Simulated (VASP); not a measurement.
The cell holds one Au (fcc) (111) slab, with vacuum along c, ions free to move until forces fall under 0.03 eV/Å, no reconstruction beyond this cell, dipole correction on.

Consider the following.

```xyz
4
Lattice="2.9382 0.0000 0.0000 -1.4691 2.5446 0.0000 0.0000 0.0000 24.8731" Properties=species:S:1:pos:R:3 pbc="T T T"
Au     0.0000     0.0000     8.8375
Au     1.4691     0.8482    11.2485
Au     0.0000     1.6964    13.6246
Au     0.0000     0.0000    16.0356
```

These are PBE GGA, VASP's PBE PAW potentials (set 64) (plane waves; VASP 6.6.1) values and carry that method's errors. Numerical set-up: 400 eV cut-off, 11×11×1 Γ-centred mesh, first-order Methfessel-Paxton smearing of 0.10 eV, potentials Au.

Slab and bulk use different k-meshes, so the surface energy is good to a few per cent at best. Unless said otherwise, spin-orbit coupling is left out, though it shifts the bands of the heavy elements here.

| Item | Value |
|---|---|
| surface energy | 43 meV/Å² |
| work function | 5.29 eV |
| band gap (on the k-mesh) | none (metal, semimetal or under 0.01 eV) |

Measured: work function 5.33 eV (computed value off by -0.04 eV), as given by Abhirup Patra et al., Proceedings of the National Academy of Sciences (2017), arXiv:1702.08515.

The cell is a thin slab with vacuum, built from Au (fcc): (111) face.
